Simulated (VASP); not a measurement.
# TaIn2S2 in VASP: convergence with k mesh

Aim: find how far k mesh must go before the results for TaIn2S2 settle, at PBE. This setting moves, with any that are tied to it; all else stays.

All numbers are computed with VASP 6.6.1; they aren't measurements. Logs are shortened: lines on timing, memory, paths and dates and some standing lists are left out, and cuts for length are marked.

## 1. The structure

The cell holds a slab with vacuum, 5 atoms: a = 3.316 Å, b = 3.316 Å, c = 23.830 Å, α = 90.00°, β = 90.00°, γ = 120.00°.

## 2. With k mesh 2 × 2 × 1

INCAR reads:

```
  PREC = Accurate
  ENCUT = 520
  EDIFF = 1E-6
  ISMEAR = 0
  SIGMA = 0.02
  LREAL = F
  LASPH = T
  NELM = 80
  ALGO = Normal
  ISIF = 2
  LWAVE = F
  LCHARG = F
  GGA = PE
```

KPOINTS reads:

```
Automatic mesh
0
Gamma
  2 2 1
```

POSCAR reads:

```
TaIn2S2
1.0
    3.3157507391      0.0000000000      0.0000000000
   -1.6578753696      2.8715243727      0.0000000000
    0.0000000000      0.0000000000     23.8304061700
In S Ta
2 2 1
Direct
    0.6666666700      0.3333333400      0.3147239685
    0.6666666700      0.3333333400      0.6852760315
    0.6666666700      0.3333333400      0.4348229529
    0.6666666700      0.3333333400      0.5651770471
    0.0000000000      0.0000000000      0.5000000000
```

Potentials or basis: VASP PAW PBE potentials, release 64 (In_d, S, Ta_pv).

Launch:

```bash
cat potpaw_PBE.64/In_d/POTCAR potpaw_PBE.64/S/POTCAR potpaw_PBE.64/Ta_pv/POTCAR > POTCAR
mpirun -np 1 vasp_std > vasp.out
```

It took 41 s on 1 thread of AMD EPYC 9R45 (Zen 5), shared host; peak memory 0.33 GiB.

Results:

| Item | Value |
| --- | --- |
| Free energy | -26.4658 eV |
| Largest force | 0.269 eV/Å |
| Band gap on the k mesh | none (metal or under the smearing width) |

## 3. With k mesh 3 × 3 × 1

INCAR is that of step 2.

KPOINTS reads:

```
Automatic mesh
0
Gamma
  3 3 1
```

POSCAR is that of step 2.

Potentials or basis: VASP PAW PBE potentials, release 64 (In_d, S, Ta_pv).

Launch:

```bash
cat potpaw_PBE.64/In_d/POTCAR potpaw_PBE.64/S/POTCAR potpaw_PBE.64/Ta_pv/POTCAR > POTCAR
mpirun -np 1 vasp_std > vasp.out
```

It took 34 s on 1 thread of AMD EPYC 9R45 (Zen 5), shared host; peak memory 0.34 GiB.

What came out:

| Property | Result |
| --- | --- |
| Free energy | -27.5644 eV |
| Largest force | 0.354 eV/Å |
| Band gap on the k mesh | none (metal or under the smearing width) |

## 4. With k mesh 4 × 4 × 1

INCAR is that of step 3.

KPOINTS reads:

```
Automatic mesh
0
Gamma
  4 4 1
```

POSCAR is that of step 3.

Launch:

```bash
cat potpaw_PBE.64/In_d/POTCAR potpaw_PBE.64/S/POTCAR potpaw_PBE.64/Ta_pv/POTCAR > POTCAR
mpirun -np 1 vasp_std > vasp.out
```

Wall time 43 s (1 thread of AMD EPYC 9R45 (Zen 5), shared host); peak memory 0.33 GiB.

What came out:

* Free energy: -28.4811 eV
* Largest force: 0.433 eV/Å
* Band gap on the k mesh: none (metal or under the smearing width)

## 5. With k mesh 5 × 5 × 1

INCAR is that of step 4.

KPOINTS reads:

```
Automatic mesh
0
Gamma
  5 5 1
```

POSCAR is that of step 4.

Launch:

```bash
cat potpaw_PBE.64/In_d/POTCAR potpaw_PBE.64/S/POTCAR potpaw_PBE.64/Ta_pv/POTCAR > POTCAR
mpirun -np 1 vasp_std > vasp.out
```

Wall time 56 s (1 thread of AMD EPYC 9R45 (Zen 5), shared host); peak memory 0.34 GiB.

What came out:

| Property | Result |
| --- | --- |
| Free energy | -28.3880 eV |
| Largest force | 0.415 eV/Å |
| Band gap on the k mesh | none (metal or under the smearing width) |

## 6. With k mesh 7 × 7 × 1

INCAR is that of step 5.

KPOINTS reads:

```
Automatic mesh
0
Gamma
  7 7 1
```

POSCAR is that of step 5.

Potentials or basis: VASP PAW PBE potentials, release 64 (In_d, S, Ta_pv).

Launch:

```bash
cat potpaw_PBE.64/In_d/POTCAR potpaw_PBE.64/S/POTCAR potpaw_PBE.64/Ta_pv/POTCAR > POTCAR
mpirun -np 1 vasp_std > vasp.out
```

Wall time 77 s (1 thread of AMD EPYC 9R45 (Zen 5), shared host); peak memory 0.36 GiB.

What came out:

| Quantity | Value |
| --- | --- |
| Free energy | -28.4958 eV |
| Largest force | 0.411 eV/Å |
| Band gap on the k mesh | none (metal or under the smearing width) |

## 7. With k mesh 8 × 8 × 1

INCAR is that of step 6.

KPOINTS reads:

```
Automatic mesh
0
Gamma
  8 8 1
```

POSCAR is that of step 6.

Launch:

```bash
cat potpaw_PBE.64/In_d/POTCAR potpaw_PBE.64/S/POTCAR potpaw_PBE.64/Ta_pv/POTCAR > POTCAR
mpirun -np 1 vasp_std > vasp.out
```

Run time: 90 s. Hardware: 1 thread of AMD EPYC 9R45 (Zen 5), shared host; peak memory 0.36 GiB.

Results:

```
Free energy            : -28.4859 eV
Largest force          : 0.415 eV/Å
Band gap on the k mesh : none (metal or under the smearing width)
```

## 8. With k mesh 10 × 10 × 1

INCAR is that of step 7.

KPOINTS reads:

```
Automatic mesh
0
Gamma
  10 10 1
```

POSCAR is that of step 7.

Launch:

```bash
cat potpaw_PBE.64/In_d/POTCAR potpaw_PBE.64/S/POTCAR potpaw_PBE.64/Ta_pv/POTCAR > POTCAR
mpirun -np 1 vasp_std > vasp.out
```

It took 2 min on 1 thread of AMD EPYC 9R45 (Zen 5), shared host; peak memory 0.39 GiB.

Results:

```yaml
Free_energy: -28.4427 eV
Largest_force: 0.417 eV/Å
Band_gap_on_the_k_mesh: none (metal or under the smearing width)
```

## 9. With k mesh 13 × 13 × 1

INCAR is that of step 8.

KPOINTS reads:

```
Automatic mesh
0
Gamma
  13 13 1
```

POSCAR is that of step 8.

Potentials or basis: VASP PAW PBE potentials, release 64 (In_d, S, Ta_pv).

Launch:

```bash
cat potpaw_PBE.64/In_d/POTCAR potpaw_PBE.64/S/POTCAR potpaw_PBE.64/Ta_pv/POTCAR > POTCAR
mpirun -np 1 vasp_std > vasp.out
```

It took 2.8 min on 1 thread of AMD EPYC 9R45 (Zen 5), shared host; peak memory 0.41 GiB.

What came out:

- Free energy: -28.4643 eV
- Largest force: 0.416 eV/Å
- Band gap on the k mesh: none (metal or under the smearing width)

## 10. With k mesh 15 × 15 × 1

INCAR is that of step 9.

KPOINTS reads:

```
Automatic mesh
0
Gamma
  15 15 1
```

POSCAR is that of step 9.

Potentials or basis: VASP PAW PBE potentials, release 64 (In_d, S, Ta_pv).

Launch:

```bash
cat potpaw_PBE.64/In_d/POTCAR potpaw_PBE.64/S/POTCAR potpaw_PBE.64/Ta_pv/POTCAR > POTCAR
mpirun -np 1 vasp_std > vasp.out
```

OUTCAR:

```text
PREC = Accurate
   ENCUT = 520
   EDIFF = 1E-6
   ISMEAR = 0
   LREAL = F
   LASPH = T
   NELM = 80
   ISIF = 2
   GGA = PE

 ion  position               nearest neighbor table
   1  0.667  0.333  0.315-   3 2.86
   2  0.667  0.333  0.685-   4 2.86
   3  0.667  0.333  0.435-   5 2.47   5 2.47   5 2.47   1 2.86
   4  0.667  0.333  0.565-   5 2.47   5 2.47   5 2.47   2 2.86
   5  0.000  0.000  0.500-   3 2.47   4 2.47   3 2.47   4 2.47   3 2.47   4 2.47

  LATTYP: Found a hexagonal cell.
 ALAT       =     3.3157507391
 C/A-ratio  =     7.1870318504

  Lattice vectors:

 A1 = (   3.3157507391,   0.0000000000,   0.0000000000)
 A2 = (  -1.6578753696,   2.8715243727,   0.0000000000)
 A3 = (   0.0000000000,   0.0000000000,  23.8304061700)

Analysis of symmetry for initial positions (statically):
=====================================================================
 Subroutine PRICEL returns:
 Original cell was already a primitive cell.

 Routine SETGRP: Setting up the symmetry group for a
 hexagonal supercell.

 Subroutine GETGRP returns: Found 12 space group operations
 (whereof 12 operations were pure point group operations)
 out of a pool of 24 trial point group operations.

The static configuration has the point symmetry D_3h.

Analysis of symmetry for dynamics (positions and initial velocities):
=====================================================================
 Subroutine PRICEL returns:
 Original cell was already a primitive cell.

 Routine SETGRP: Setting up the symmetry group for a
 hexagonal supercell.

 Subroutine GETGRP returns: Found 12 space group operations
 (whereof 12 operations were pure point group operations)
 out of a pool of 24 trial point group operations.

The dynamic configuration has the point symmetry D_3h.

 Subroutine INISYM returns: Found 12 space group operations
 (whereof 12 operations are pure point group operations),
 and found     1 'primitive' translations

----------------------------------------------------------------------------------------

                                     Primitive cell

  volume of cell :     226.8955

  direct lattice vectors                    reciprocal lattice vectors
     3.315750739  0.000000000  0.000000000     0.301590825  0.174123544  0.000000000
    -1.657875370  2.871524373  0.000000000     0.000000000  0.348247088  0.000000000
     0.000000000  0.000000000 23.830406170     0.000000000  0.000000000  0.041963196

  length of vectors
     3.315750739  3.315750739 23.830406170     0.348247088  0.348247088  0.041963196

  position of ions in fractional coordinates (direct lattice)
     0.666666670  0.333333340  0.314723968
     0.666666670  0.333333340  0.685276032
     0.666666670  0.333333340  0.434822953
     0.666666670  0.333333340  0.565177047
     0.000000000  0.000000000  0.500000000

  ion indices of the primitive-cell ions
   primitive index   ion index
                 1           1
                 2           2
                 3           3
                 4           4
                 5           5

----------------------------------------------------------------------------------------

 KPOINTS: Automatic mesh

Automatic generation of k-mesh.
 Grid dimensions read from file:
 generate k-points for:   15   15    1

 Generating k-lattice:

  Cartesian coordinates                     Fractional coordinates (reciprocal lattice)
     0.020106055  0.011608236  0.000000000     0.066666667  0.000000000  0.000000000
     0.000000000  0.023216473  0.000000000     0.000000000  0.066666667  0.000000000
     0.000000000  0.000000000  0.041963196     0.000000000  0.000000000  1.000000000

  Length of vectors
     0.023216473  0.023216473  0.041963196

  Shift w.r.t. Gamma in fractional coordinates (k-lattice)
     0.000000000  0.000000000  0.000000000

 Subroutine IBZKPT returns following result:
 ===========================================

 Found     27 irreducible k-points:

 Following reciprocal coordinates:
            Coordinates               Weight
  0.000000  0.000000  0.000000      1.000000
  0.066667  0.000000  0.000000      6.000000
  0.133333  0.000000  0.000000      6.000000
  0.200000  0.000000  0.000000      6.000000
  0.266667  0.000000  0.000000      6.000000
  0.333333  0.000000  0.000000      6.000000
[... 16 lines left out ...]
  0.333333  0.200000  0.000000     12.000000
  0.400000  0.200000  0.000000      6.000000
 [... further k-points ...]
   k-points           NKPTS =     27   k-points in BZ     NKDIM =     27   number of bands    NBANDS=     29
   number of dos      NEDOS =    301   number of ions     NIONS =      5
   total plane-waves  NPLWV = 141120
   dimension x,y,z NGX =    28 NGY =   28 NGZ =  180
   dimension x,y,z NGXF=    56 NGYF=   56 NGZF=  360
   ions per type =               2   2   1
   NGX,Y,Z   is equivalent  to a cutoff of  14.04, 14.04, 12.56 a.u.
   NGXF,Y,Z  is equivalent  to a cutoff of  28.08, 28.08, 25.11 a.u.
 SYSTEM =  unknown system
   PREC   = accura    normal or accurate (medium, high low for compatibility)
   ISTART =      0    job   : 0-new  1-cont  2-samecut
   ICHARG =      2    charge: 1-file 2-atom 10-const
   ISPIN  =      1    spin polarized calculation?
   LNONCOLLINEAR =      F non collinear calculations
   LSORBIT =      F    spin-orbit coupling
   LASPH  =      T    aspherical Exc in radial PAW
   ENCUT  =  520.0 eV  38.22 Ry    6.18 a.u.   6.17  6.17 44.31*2*pi/ulx,y,z
   NELM   =     80;   NELMIN=  2; NELMDL= -5     # of ELM steps
   EDIFF  = 0.1E-05   stopping-criterion for ELM
   LREAL  =      F    real-space projection
   EDIFFG = 0.1E-04   stopping-criterion for IOM
   NSW    =      0    number of steps for IOM
   IBRION =     -1    ionic relax: 0-MD 1-quasi-New 2-CG
   NFREE  =      0    steps in history (QN), initial steepest desc. (CG)
   ISIF   =      2    stress and relaxation
   ISYM   =      2    0-nonsym 1-usesym 2-fastsym
   POTIM  = 0.5000    time-step for ionic-motion
   TEBEG  =    0.0;   TEEND  =   0.0 temperature during run
   PSTRESS=    0.0 pullay stress
   NELECT =      49.0000    total number of electrons
   NUPDOWN=      -1.0000    fix difference up-down
   EMIN   =  10.00;   EMAX   =-10.00  energy-range for DOS
   EFERMI =   0.00;   METHOD = LEGACY
   ISMEAR =     0;   SIGMA  =   0.02  broadening in eV -4-tet -1-fermi 0-gaus
   EFERMI_NEDOS =   21; number of points for ismear=-14 and -15
   IALGO  =     38    algorithm
   IMIX   =      4    mixing-type and parameters
     AMIX     =   0.40;   BMIX     =  1.00
     AMIX_MAG =   1.60;   BMIX_MAG =  1.00
  volume/ion in A,a.u.               =      45.38       306.23
  Fermi-wavevector in a.u.,A,eV,Ry     =   0.982196  1.856082 13.125668  0.964709
  Thomas-Fermi vector in A             =   2.113260
   LORBIT       =      0    0 simple, 1 ext, 2 COOP (PROOUT), +10 PAW based schemes
   GGA     = PE    functional components
   LHFCALC =     F    Hartree Fock is set to
   AEXX    =    0.0000 exact exchange contribution
   IVDW    =     0    specifies the selected vdW correction
   LEPSILON=     F    determine dielectric tensor
   LRPA    =     F    only Hartree local field effects (RPA)
 non-spin polarized calculation
 Gauss-broadening in eV      SIGMA  =   0.02
  energy-cutoff  :      520.00
  volume of cell :      226.90
 maximum number of plane-waves:      6136
 NGX is ok and might be reduce to    28
   NGX = 13   NGY = 13   NGZ = 89

 number of electron      48.9999994 magnetization

 Free energy of the ion-electron system (eV)
  ---------------------------------------------------
  ext. energy  EPLUGINS =         0.00000000
  ---------------------------------------------------
  free energy    TOTEN  =       -28.44743991 eV

  energy without entropy =      -28.44707256  energy(sigma->0) =      -28.44725624

 E-fermi :   1.3992     XC(G=0):  -5.6609

 val. band max:        1.3596703101   @ k =   0.4000   0.2000   0.0000
 cond. band min:       1.3995293998   @ k =   0.3333   0.3333   0.0000
 fundamental gap:      0.0398590897
 Fermi energy:         1.3991502539

 k-point     1 :       0.0000    0.0000    0.0000
  band No.  band energies     occupation
      1     -33.2561      2.00000
      2     -33.1242      2.00000
      3     -33.1242      2.00000
      4     -13.6102      2.00000
      5     -13.3980      2.00000
      6     -13.2484      2.00000
[... 757 lines left out ...]
     28       3.7758      0.00000
     29       4.1065      0.00000

 [... further k-points ...]

------------------------ aborting loop because EDIFF is reached ----------------------------------------

  FORCE on cell =-STRESS in cart. coord.  units (eV):
  Direction    XX          YY          ZZ          XY          YZ          ZX
  --------------------------------------------------------------------------------------
  -------------------------------------------------------------------------------------
  Total        0.6369471      0.6369471     -0.5462621     -0.0000000      0.0000000     -0.0000000
  in kB        4.4976754      4.4976754     -3.8573211     -0.0000000      0.0000000     -0.0000000
  external PRESSURE =       1.7126765 kB  Pullay stress =       0.0000000 kB

 VOLUME and BASIS-vectors are now :
 -----------------------------------------------------------------------------
  energy-cutoff  :      520.00
  volume of cell :      226.90
      direct lattice vectors                 reciprocal lattice vectors
     3.315750739  0.000000000  0.000000000     0.301590825  0.174123544  0.000000000
    -1.657875370  2.871524373  0.000000000     0.000000000  0.348247088  0.000000000
     0.000000000  0.000000000 23.830406170     0.000000000  0.000000000  0.041963196

 POSITION                                       TOTAL-FORCE (eV/Angst)
 -----------------------------------------------------------------------------------
      1.65788      0.95717      7.50000        -0.000000     -0.000000      0.206565
      1.65788      0.95717     16.33041        -0.000000      0.000000     -0.206565
      1.65788      0.95717     10.36201         0.000000     -0.000000     -0.427657
      1.65788      0.95717     13.46840         0.000000      0.000000      0.427657
      0.00000      0.00000     11.91520        -0.000000      0.000000      0.000000
 -----------------------------------------------------------------------------------
    total drift:                                0.000001     -0.000035      0.000000

  FREE ENERGIE OF THE ION-ELECTRON SYSTEM (eV)
  ---------------------------------------------------
  free  energy   TOTEN  =       -28.4474399124 eV

  energy  without entropy=      -28.4470725618  energy(sigma->0) =      -28.44725624
```

Run time: 3.5 min. Hardware: 1 thread of AMD EPYC 9R45 (Zen 5), shared host; peak memory 0.45 GiB.

Results:

| Item | Value |
| --- | --- |
| Free energy | -28.4474 eV |
| Largest force | 0.428 eV/Å |
| Band gap on the k mesh | none (metal or under the smearing width) |

## 11. Summary

```tsv
k mesh	energy less the tightest run, at zero smearing (meV/atom)	largest force (eV/Å)	SCF cycles	CPU time (s)	peak memory (GiB)
2 × 2 × 1	397.82	0.269	35	41	0.33
3 × 3 × 1	176.78	0.354	24	34	0.34
4 × 4 × 1	-6.38	0.433	24	43	0.33
5 × 5 × 1	12.41	0.415	27	56	0.34
7 × 7 × 1	-9.66	0.411	25	76	0.36
8 × 8 × 1	-7.53	0.415	25	89	0.36
10 × 10 × 1	1.07	0.417	23	120	0.39
13 × 13 × 1	-3.40	0.416	24	170	0.41
15 × 15 × 1	0.00	0.428	24	210	0.45
```

Not settled before the last step: the energy (to 1 meV/atom), the largest force (to 0.005 eV/Å). Meshes of other sizes hit other points, so gaps and Fermi surfaces needn't settle smoothly. The tightest run that finished is the yardstick and may itself not be fully converged.
